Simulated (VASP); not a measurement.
Write the native input for VASP 6.6.1 that does the following.

```
Task                   : relaxation of cell and atoms
Functional             : PBEsol
Potentials or basis    : VASP PAW PBE potentials, release 64 (Se)
Cutoff                 : 600 eV
k mesh                 : 7 × 7 × 6
Occupations            : fermi-dirac, width 0.05 eV
Spin                   : no spin polarisation
Target pressure        : 10 GPa
Dipole correction      : no
Further INCAR settings : ALGO = Normal; EDIFF = 1e-06; IBRION = 2; EDIFFG = -0.01; NSW = 80; ISIF = 3
```

The structure of Se lies in POSCAR:

```
Se
1.0
    4.3662000000      0.0000000000      0.0000000000
   -2.1831000000      3.7812401180      0.0000000000
    0.0000000000      0.0000000000      4.9536000000
Se
3
Direct
    0.7746000000      0.7746000000      0.0000000000
    0.0000000000      0.2254000000      0.6666666667
    0.2254000000      0.0000000000      0.3333333333
```

These files were run (other wordings do the same):

INCAR

```
SYSTEM = Se
ALGO     = Normal         ! electronic algorithm
EDIFF    = 1E-6           ! SCF threshold, eV
EDIFFG   = -0.01          ! ionic threshold
ENCUT    = 600            ! plane-wave cutoff, eV
GGA      = PS             ! functional
IBRION   = 2              ! ionic algorithm
ISIF     = 3              ! what is computed and relaxed
ISMEAR   = -1             ! smearing method
LASPH    = .TRUE.         ! aspherical terms in the spheres
LCHARG   = .FALSE.        ! write CHGCAR
LREAL    = .FALSE.        ! projectors in reciprocal space
LWAVE    = .FALSE.        ! write WAVECAR
NELM     = 80             ! most SCF steps
NSW      = 80             ! ionic steps
PREC     = Accurate       ! precision mode
PSTRESS  = 100.0        
SIGMA    = 0.05           ! smearing width, eV
```

KPOINTS

```
k-points
0
G
  7 7 6
  0 0 0
```

Potentials or basis: VASP PAW PBE potentials, release 64 (Se).

The run is started by

```sh
$ cat potpaw_PBE.64/Se/POTCAR > POTCAR
$ mpirun -np 1 vasp_std > vasp.out
```

Results of the run:

```yaml
Relaxed_volume: 19.90 Å³/atom
Relaxed_cell: a = 3.661 Å, b = 3.661 Å, c = 5.145 Å, α = 90.00°, β = 90.00°, γ = 120.00°
Space_group_after_relaxing_to_0.05_Å: P3_121 (No. 152)
Energy_change_on_relaxing_the_enthalpy_is_what_falls: +74.2 meV/atom
Ionic_steps: 16
Pressure_after_relaxing: 10.0 GPa
Band_gap_on_the_k_mesh: 0.50 eV, indirect (least direct gap 0.64 eV)
```

Caveat: the cell is relaxed towards a set pressure, so the enthalpy falls and the energy may rise; the volume moved by over 15 % at a fixed basis, so the end points are rough; the PAW data sets were made with another functional, which shifts forces and pressure a little.

Run time: 9.7 min on 1 thread of AMD EPYC 7R13 (shared host), peak memory 0.23 GiB.
